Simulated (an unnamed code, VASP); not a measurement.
# Hf in two plane-wave programs

Aim: how closely do two programs agree when they are given the same cell, functional and k mesh? The cell is taken from a series of runs on this material, whose earlier steps may have relaxed, scaled, displaced or heated it; both programs get it as it stands.

Program: the unnamed code. Level of theory: plane waves, with VASP 6.6.1 beside it; LDA. Results are calculated unless marked as measured.

**1. The starting structure**

It takes space group P2_1/m (No. 11, monoclinic). The conventional cell has a = 2.970 Å, b = 4.849 Å, c = 5.686 Å, α = 90.00°, β = 100.02°, γ = 90.00°. Nearest to Hf lie 9 Hf at 2.73 to 3.06 Å. Nearest to Hf lie 9 Hf at 2.94 to 3.21 Å.

Coordinates:

```xyz
4
Lattice="-1.7145 1.7145 1.7145 0.0000 -3.4290 3.4290 5.1435 1.7145 1.7145" Properties=species:S:1:pos:R:3 pbc="T T T"
Hf   -1.4587    1.5786    1.5786
Hf   -0.2558    0.1359    3.5649
Hf    1.4587    1.8504    1.8504
Hf    3.6848   -0.1359    3.2931
```

**2. VASP: single point, LDA, pair 1**

With cell and atoms fixed, the geometry can't cause a difference; cores, projectors, grids and the points listed under the comparison can.

Lines of VASP's logs that name or quote its potential files are left out.

Contents of INCAR:

```
SYSTEM = Hf
PREC = Accurate
ENCUT = 600
EDIFF = 1E-06
NELM = 120
ISMEAR = 1
SIGMA = 0.15
LREAL = .FALSE.
ALGO = Normal
GGA = PW92
NBANDS = 30
LASPH = .TRUE.
LORBIT = 11
LWAVE = .FALSE.
LCHARG = .FALSE.
ISIF = 2
GGA_COMPAT = .FALSE.
KPAR = 2
```

Contents of POSCAR:

```
Hf
1.0
   -1.7144954714      1.7144954714      1.7144954714
    0.0000000000     -3.4289909427      3.4289909427
    5.1434864141      1.7144954714      1.7144954714
Hf
4
Direct
    0.9032369792      0.0000000000      0.0174848134
    0.8467630208      0.5000000000      0.2325151866
    0.5967630208      0.0000000000      0.4825151866
    0.1532369792      0.5000000000      0.7674848134
```

Contents of KPOINTS:

```
Automatic mesh
0
Gamma
14 8 8
0 0 0
```

Potentials, in the order of the species: Hf_sv (LDA family, release 64).

Started as:

```
mpirun -np 2 vasp_std
```

What it wrote:

```text
[banner, memory and clock lines left out]
running    2 mpi-ranks, on    1 nodes
 distrk:  each k-point on    1 cores,    2 groups
 distr:  one band on    1 cores,    1 groups

 POSCAR found type information on POSCAR Hf
 POSCAR found :  1 types and       4 ions
|                                                                             |
|               ----> ADVICE to this user running VASP <----                  |
|                                                                             |
|     You enforced a specific xc type in the INCAR file but a different       |
|     [... a line on the potential file left out ...]
|     I HOPE YOU KNOW WHAT YOU ARE DOING!                                     |
|                                                                             |

 LDA part: xc-table for (Slater(with rela. corr.)+PW92), standard interpolation
 POSCAR, INCAR and KPOINTS ok, starting setup
 FFT: planning ... GRIDC
 FFT: planning ... GRID_SOFT
 FFT: planning ... GRID
 WAVECAR not read
 entering main loop
       N       E                     dE             d eps       ncg     rms          rms(c)
DAV:   1     0.500489274423E+03    0.50049E+03   -0.30611E+04 17536   0.176E+03
DAV:   2    -0.308655439902E+02   -0.53135E+03   -0.51360E+03 19602   0.543E+02
DAV:   3    -0.554415646059E+02   -0.24576E+02   -0.23014E+02 23152   0.926E+01
DAV:   4    -0.559714543109E+02   -0.52989E+00   -0.51308E+00 21288   0.107E+01
DAV:   5    -0.559890591441E+02   -0.17605E-01   -0.17496E-01 22588   0.169E+00    0.692E+00
DAV:   6    -0.540931233964E+02    0.18959E+01   -0.29372E+00 20006   0.119E+01    0.384E+00
DAV:   7    -0.536095526183E+02    0.48357E+00   -0.11453E+00 20102   0.740E+00    0.210E+00
DAV:   8    -0.534554228381E+02    0.15413E+00   -0.51664E-01 19522   0.505E+00    0.676E-01
DAV:   9    -0.534539734582E+02    0.14494E-02   -0.50500E-02 23020   0.156E+00    0.156E-01
DAV:  10    -0.534531284564E+02    0.84500E-03   -0.21961E-03 20838   0.385E-01    0.868E-02
DAV:  11    -0.534528934031E+02    0.23505E-03   -0.11612E-03 27196   0.217E-01    0.297E-02
DAV:  12    -0.534528891676E+02    0.42355E-05   -0.74246E-05 20032   0.686E-02    0.105E-02
DAV:  13    -0.534528857403E+02    0.34272E-05   -0.18119E-05 19590   0.317E-02    0.219E-03
DAV:  14    -0.534528855654E+02    0.17495E-06   -0.11179E-06 13002   0.111E-02
   1 F= -.53452886E+02 E0= -.53451670E+02  d E =-.364633E-02
```

From OUTCAR (step 2):

```text
ion  position               nearest neighbor table
   1  0.903  0.000  0.017-   2 2.73   2 2.73   3 2.94   4 2.97   4 2.97   3 3.02   3 3.06   4 3.43
                             4 3.43   2 3.75   2 3.75
   2  0.847  0.500  0.233-   1 2.73   1 2.73   4 2.94   3 2.97   3 2.97   4 3.02   4 3.06   3 3.43
                             3 3.43   1 3.75   1 3.75
   3  0.597  0.000  0.483-   1 2.94   2 2.97   2 2.97   1 3.02   1 3.06   4 3.21   4 3.21   4 3.31
                             4 3.31   2 3.43   2 3.43
   4  0.153  0.500  0.767-   2 2.94   1 2.97   1 2.97   2 3.02   2 3.06   3 3.21   3 3.21   3 3.31
                             3 3.31   1 3.43   1 3.43

  LATTYP: Found a simple monoclinic cell.
 ALAT       =     2.9695932658
 B/A-ratio  =     1.6329931618
 C/A-ratio  =     1.9148542155
 COS(beta)  =    -0.1740776559

 Subroutine GETGRP returns: Found  4 space group operations
 (whereof  2 operations were pure point group operations)

The static configuration has the point symmetry C_1h.
 The point group associated with its full space group is C_2h.

 Found    290 irreducible k-points:

   k-points           NKPTS =    290   k-points in BZ     NKDIM =    290   number of bands    NBANDS=     30

   dimension x,y,z NGX =    24 NGY =   40 NGZ =   48
   dimension x,y,z NGXF=    48 NGYF=   80 NGZF=   96

   ENCUT  =  600.0 eV  44.10 Ry    6.64 a.u.   5.93  9.69 11.36*2*pi/ulx,y,z

   NELECT =      48.0000    total number of electrons

 k-points in reciprocal lattice and weights: Automatic mesh
   0.00000000  0.00000000  0.00000000       0.001
   0.07142857  0.00000000  0.00000000       0.002
   0.14285714  0.00000000 -0.00000000       0.002
   0.21428571  0.00000000 -0.00000000       0.002
   0.28571429  0.00000000  0.00000000       0.002
   0.35714286  0.00000000  0.00000000       0.002
   0.42857143  0.00000000 -0.00000000       0.002
   0.50000000  0.00000000 -0.00000000       0.001
   0.00000000  0.12500000  0.00000000       0.002
[...]
0.42857143  0.50000000  0.50000000       0.002
   0.50000000  0.50000000  0.50000000       0.001

 average (electrostatic) potential at core
       1 -62.3793       2 -62.3793       3 -62.7124       4 -62.7124

 E-fermi :   7.3571

 k-point     1 :       0.0000    0.0000    0.0000
  band No.  band energies     occupation
    ...
     20       4.8721      2.00000
     21       6.4471      2.00000
     22       6.4781      2.00000
     23       6.9496      2.00083
     24       6.9614      2.00122
     25       7.7749     -0.00059
     26       8.2115     -0.00000
     27       8.9850     -0.00000
     28       9.4290     -0.00000
     29       9.4318     -0.00000
    ...

 k-point     2 :       0.0714    0.0000    0.0000
  band No.  band energies     occupation
    ...
     20       5.0479      2.00000
     21       6.4209      2.00000
     22       6.4368      2.00000
     23       6.8786      2.00006
     24       7.0490      2.01338
     25       7.8564     -0.00003
     26       8.3010     -0.00000
     27       8.5379     -0.00000
     28       9.3625     -0.00000
     29       9.3757     -0.00000
    ...

 k-point     3 :       0.1429    0.0000   -0.0000
  band No.  band energies     occupation
    ...
     20       5.5178      2.00000
     21       6.2794      2.00000
     22       6.3399      2.00000
     23       6.6944      2.00000
     24       7.2323      1.99547
     25       7.7590     -0.00100
     26       8.2202     -0.00000
     27       8.4030     -0.00000
     28       9.1645     -0.00000
     29       9.3716     -0.00000
    ...

  Total        2.7884862      1.6232863      1.6232863     -0.8371444     -0.8661400     -0.8371444
  in kB       55.4051430     32.2534895     32.2534895    -16.6334353    -17.2095551    -16.6334352
  external PRESSURE =      39.9707073 kB  Pullay stress =       0.0000000 kB

  energy-cutoff  :      600.00
  volume of cell :       80.64
      direct lattice vectors                 reciprocal lattice vectors
    -1.714495471  1.714495471  1.714495471    -0.145815492  0.218723237  0.218723237
     0.000000000 -3.428990943  3.428990943     0.000000000 -0.145815492  0.145815492
     5.143486414  1.714495471  1.714495471     0.145815492  0.072907746  0.072907746

 POSITION                                       TOTAL-FORCE (eV/Angst)
 -----------------------------------------------------------------------------------
     -1.45866      1.57857      1.57857        -0.262282     -0.275859     -0.275859
     -0.25583      0.13592      3.56491         0.262282      0.275859      0.275859
      1.45866      1.85042      1.85042         0.940728     -0.292496     -0.292496
      3.68482     -0.13592      3.29307        -0.940728      0.292496      0.292496
 -----------------------------------------------------------------------------------
    total drift:                               -0.000000      0.000000      0.000000

  FREE ENERGIE OF THE ION-ELECTRON SYSTEM (eV)
  ---------------------------------------------------
  free  energy   TOTEN  =       -53.4528855654 eV

  energy  without entropy=      -53.4492392388  energy(sigma->0) =      -53.45167012

 total charge
# of ion       s       p       d       tot
------------------------------------------
    1        2.124   5.944   1.629   9.696
    2        2.124   5.944   1.629   9.696
    3        2.118   5.959   1.465   9.543
    4        2.118   5.959   1.465   9.543
--------------------------------------------------
tot          8.484  23.805   6.188  38.477

[... 3 further parts left out ...]
```

The run ends at a pressure of 4.00 GPa, with forces up to 1.0 eV/Å.

**3. The unnamed code: single point, LDA, pair 1**

Unnamed-code runs on norm-conserving files, of PseudoDojo where its log says so.

The same cell, functional (in two slightly different forms), mesh and smearing now go to the unnamed code, which takes its cutoff from its data sets.

Contents of input.yaml:

```yaml
crystal:
  lattice:
    - [-1.7144954714, 1.7144954714, 1.7144954714]
    - [0.0, -3.4289909427, 3.4289909427]
    - [5.1434864141, 1.7144954714, 1.7144954714]
  atoms:
    - { symbol: Hf, position: [-0.0967630208, 0.0, 0.0174848134] }
    - { symbol: Hf, position: [0.8467630208, 0.5, 0.2325151866] }
    - { symbol: Hf, position: [0.5967630208, 0.0, 0.4825151866] }
    - { symbol: Hf, position: [0.1532369792, 0.5, 0.7674848134] }
kpoints:
  mp_grid: { grid: [14, 8, 8] }
hamiltonian:
  xc: lda
  pseudopotentials: { kind: nc }
scf:
  occupations: { method: methfessel_paxton, width: 0.15 }
output:
  forces: true
  stress: true
  eigenvalues: true
  write_density: true
  write_potential: true
  elf: true
  volumetric_format: npy
```

Started as:

```
dft run input.yaml --threads 4 --pin off --max-ram 7168MiB --backend cpu --events-out ev --progress --plain --runs-dir out
```

What it wrote:

```text
Engine: dft, aarch64-unknown-linux-gnu
Pseudopotentials: kind: nc
Pseudopotential: Hf, nc, valence charge 12, recommended cutoff 789.130201 eV (normal), Hf.nc.paw (PseudoDojo's, or run here from an input of PseudoDojo's: the run reads no file of this project's for it)
Functional definition: SPW92
  exchange = slater_x
  correlation = pw_c
Crystal: 4 atoms, lattice volume = 80.636 Å³
Basis set: ecut = 789.130201 eV, 4005 PW (Γ)
Bands: 29, of which v1, the nominal top of the filled ones, is band 24 counted from 1 (23 counted from 0)
Symmetry: 4 space group operations
Space group: P21/m (ITA 11), of the structure as read, at distance tolerance 4.3e-5 Å
k-points: 290 of 896
Non-local potential: Hf, projectors of the file, l = 0: 2, l = 1: 2, l = 2: 2, l = 3: 2
Initial density: superposition of atomic densities (chi_scale 0.1, normalization cell)
Initial wavefunctions: pseudopotential atomic-orbital guess
Functional: x = slater, c = lda
SCF iter   1: F=—  HF=-6143.996890 eV  |F-HF|=—  |Δ(HF+E_count)|=         —  Δρ=3.43e-2  dr2=2.64e0  ethr=3.10e-3  ⟨swp⟩=6.5  Hψ=38699  notcnv=0
preconditioner: auto → Kerker (q_TF=auto, 2.502 Å⁻¹)  [metal: Δε(μ)=0.007 eV  Ē_g=3.399 eV  σ=0.150 eV  W_gap=0.04  n_scr=14 (ndim 8)  ℏωp=16.5 eV  f_vac=0.000  D(μ)=4.83/eV (n_scr^D=44)]
SCF iter   2: F=—  HF=-6143.594570 eV  |F-HF|=—  |Δ(HF+E_count)|=   4.02e-1  S|Δr|=    0.00e0  Δρ=1.98e-2  dr2=6.01e-1  ethr=3.10e-3  ⟨swp⟩=3.0  Hψ=12586  notcnv=0
SCF iter   3: F=—  HF=-6143.438264 eV  |F-HF|=—  |Δ(HF+E_count)|=   1.56e-1  S|Δr|=    0.00e0  Δρ=4.14e-3  dr2=1.69e-2  ethr=1.25e-3  ⟨swp⟩=3.5  Hψ=15547  notcnv=0  defer=1
SCF iter   4: F=—  HF=-6143.435250 eV  |F-HF|=—  |Δ(HF+E_count)|=   3.01e-3  S|Δr|=    0.00e0  Δρ=9.02e-4  dr2=4.86e-4  ethr=3.51e-5  ⟨swp⟩=2.5  Hψ=14344  notcnv=0
SCF iter   5: F=—  HF=-6143.435178 eV  |F-HF|=—  |Δ(HF+E_count)|=   7.29e-5  S|Δr|=    0.00e0  Δρ=1.24e-4  dr2=2.14e-5  ethr=1.01e-6  ⟨swp⟩=2.8  Hψ=16146  notcnv=0
SCF iter   6: F=—  HF=-6143.435357 eV  |F-HF|=—  |Δ(HF+E_count)|=   1.79e-4  S|Δr|=    0.00e0  Δρ=3.27e-5  dr2=2.26e-6  ethr=4.45e-8  ⟨swp⟩=2.9  Hψ=16201  notcnv=0
SCF iter   7: F=-6143.435356 eV  HF=-6143.435356 eV  |F-HF|=3.79e-8  |Δ(HF+E_count)|=   3.54e-7  S|Δr|=    0.00e0  Δρ=6.59e-6  dr2=5.42e-8  ethr=2.08e-10  ⟨swp⟩=13.7  Hψ=82808  notcnv=0
SCF 1 converged in 7 iterations: F = -6143.435356 eV  dr2 = 5.42e-8
SCF converged after 7 iterations
Stability not checked: this state was not tested for a lower state beside it, because cold or Methfessel-Paxton smearing, or corrected tetrahedra, fill the levels in a way that the test cannot read (fill_not_monotonic; see scf.lower_state_search)
Free energy (F): -6143.435356 eV
Harris-Foulkes:  -6143.435356 eV  (|F-HF|=3.79e-8)
Internal energy: -6143.431535 eV  (E = F + TS)
E sigma→0 (E₀):  -6143.434401 eV
Entropy (-TS):   -0.003821 eV (-0.955 meV/atom)
Fermi energy:    15.742797 eV
--- Per-component energies (eV) ---
  E_band       = -486.531468
  E_kinetic    = 1593.804615
  E_local      = -2834.563681  (includes V_loc(G=0)·N_el)
  E_nonlocal   = 276.512598
  E_hartree    = 739.858771
  E_xc         = -1543.881540
  E_vxc        = -1001.997844  (∫ρ·V_xc dr)
  E_ewald      = -4375.162298
  E_smearing   = -0.003821  (= −TS)
  E_closure    = -0.000000  (closes the sum)
  Σ components = -6143.435356   (vs F -6143.435356, Δ=0.00e0)
--- Forces (eV/Å), atoms counted from 1 ---
  atom   1  Hf    -0.20191361    -0.25921599    -0.25921599
  atom   2  Hf     0.20191361     0.25921599     0.25921599
  atom   3  Hf     0.89252255    -0.30519368    -0.30519368
  atom   4  Hf    -0.89252255     0.30519368     0.30519368
  max |Σ_I F_I| component: 1.11e-16 eV/Å
--- Stress (GPa, compression-positive) ---
        4.242751      -1.733228      -1.733228
       -1.733228       1.914940      -1.661388
       -1.733228      -1.661388       1.914940
  P = ⅓ Tr σ = 2.6909 GPa (26.909 kbar)
--- Band table (eV; the first three rows and the last of 290) ---
  k-point 0: bands = [... 20 lower, 14.8316, 14.8630, 15.3220, 15.3571, 16.1505, 16.6076, 17.3215, 17.8292, ... 1 higher]
  k-point 1: bands = [... 20 lower, 14.8563, 14.9906, 15.3171, 15.4839, 16.0121, 16.5417, 17.1529, 17.6974, ... 1 higher]
  k-point 2: bands = [... 20 lower, 15.0167, 15.2725, 15.3541, 15.5495, 15.6996, 16.4651, 16.7449, 17.3705, ... 1 higher]
  k-point 289: bands = [... 20 lower, 14.1029, 14.1029, 15.2136, 15.2136, 16.2986, 16.2986, 17.3695, 17.3695, ... 1 higher]
```

Wall time 84 s (4 threads of Arm Neoverse N1, shared host).

In the SCF lines HF is the Harris–Foulkes energy and dr2 the Hartree energy of the density residual, in eV; the loop may stop once dr2 is under the threshold and the program's other checks hold. Hψ counts applications of the Hamiltonian.

The run ends at a pressure of 2.69 GPa, with forces up to 0.99 eV/Å.

**4. Comparison**

Known differences besides the potentials themselves: VASP's data sets are picked here by the valence electrons of the unnamed code's; the cutoff is 789.13 eV in the unnamed code and 600 eV in VASP; VASP's log shows a relativistic correction to its local exchange, the unnamed code's none. Total energies have different zeros and are not compared.

Both answers:

```
      quantity  unnamed  VASP  difference
pressure (GPa)    2.69  4.00       -1.31
```

Forces (eV/Å; atoms numbered as in POSCAR):

```
atom         unnamed x, y, z            VASP x, y, z
 Hf1  -0.202, -0.259, -0.259  -0.262, -0.276, -0.276
 Hf2     0.202, 0.259, 0.259     0.262, 0.276, 0.276
 Hf3   0.893, -0.305, -0.305   0.941, -0.292, -0.292
 Hf4    -0.893, 0.305, 0.305    -0.941, 0.292, 0.292
```

The forces differ by 34 meV/Å r.m.s., which is 7.3 % of the r.m.s. force of 0.461 eV/Å (both taken over all components).

(Part 1 of 2 ends here.)

[Lines on the potential files, build, host, timing and source positions are cut from VASP's logs without a mark.]

[Logs are printed without paths, hosts, clocks, repeated set-up lines and the standing remarks that a program may print on its own settings, such as how far it seeks lower states.]

[Hosts, paths, dates, database ids (printed as entryN), source tags and the programs' standing remarks are cut or masked in the printed files.]

[VASP runs that did not converge can be left out without a line of their own.]
